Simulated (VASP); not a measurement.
Input of a VASP 6.6.1 run:

INCAR

```
SYSTEM = GaSi2As
PREC = Accurate
ENCUT = 520
EDIFF = 1E-6
ISMEAR = 0
SIGMA = 0.03
LREAL = Auto
LASPH = .True.
NELM = 80
ALGO = Normal
ISIF = 2
LWAVE = .False.
LCHARG = .False.
GGA = PS
ICORELEVEL = 1
KPAR = 4
```

File KPOINTS:

```
Automatic mesh
0
Gamma
  12 12 10
  0 0 0
```

File POSCAR:

```
GaSi2As                                 
1.0
    3.8436175000      0.0000000000      0.0000000000
   -1.9218087500      3.3286704000      0.0000000000
   11.5308525100      6.6573408000     18.8586657933
  Si              Ga              As            
     6     3     3
Direct
     0.6057166416953285    0.3028583258455108    0.1819041720772436
     0.0748313253108873    0.5374156626540209    0.2312921686729893
     0.5744601179435196    0.2872300589712815    0.3563849705143594
     0.0768014767195479    0.5384007333609360    0.3974662983195331
     0.5761578425664361    0.2880789162855112    0.5226272068572417
     0.0526269254591804    0.5263134627290252    0.5701766036354862
     0.3566671195679940    0.6783335647851932    0.6608332176073997
     0.6407033956489114    0.8203516978237740    0.7564908210881146
     0.5666305197495300    0.7833152598747528    0.9416757050626227
     0.0871661300771942    0.0435830650396726    0.8115418024801662
     0.9538352626955313    0.9769176263472580    0.0115411818263707
     0.2892740725659344    0.1446370362830645    0.0943481518584692
```

Potentials or basis: VASP PAW PBE potentials, release 64 (Si, Ga_d, As).

The run is started by

```sh
$ cat potpaw_PBE.64/Si/POTCAR potpaw_PBE.64/Ga_d/POTCAR potpaw_PBE.64/As/POTCAR > POTCAR
$ mpirun -np 4 vasp_std > vasp.out
```

Predict the band gap on the k mesh.

none (metal or under the smearing width).

What does it give for the pressure?

-1.0 GPa.

Forces in eV/Å, atoms in the order of the input:
```
Si   0.000  0.000 -0.001
Si   0.000  0.000  0.007
Si   0.000  0.000  0.008
Si   0.000  0.000 -0.011
Si   0.000  0.000  0.002
Si   0.000  0.000  0.001
Ga   0.000  0.000 -0.014
Ga   0.000  0.000  0.002
Ga   0.000  0.000  0.002
As   0.000  0.000  0.008
As   0.000  0.000 -0.005
As   0.000  0.000  0.001
```

Caveat: the PAW data sets were made with another functional, which shifts forces and pressure a little.

Run time: the PBEsol single point behind this (12 atoms in its input) took 8.3 min of wall time on 4 MPI ranks of AMD EPYC 9R45 (Zen 5). The host was shared with other jobs.
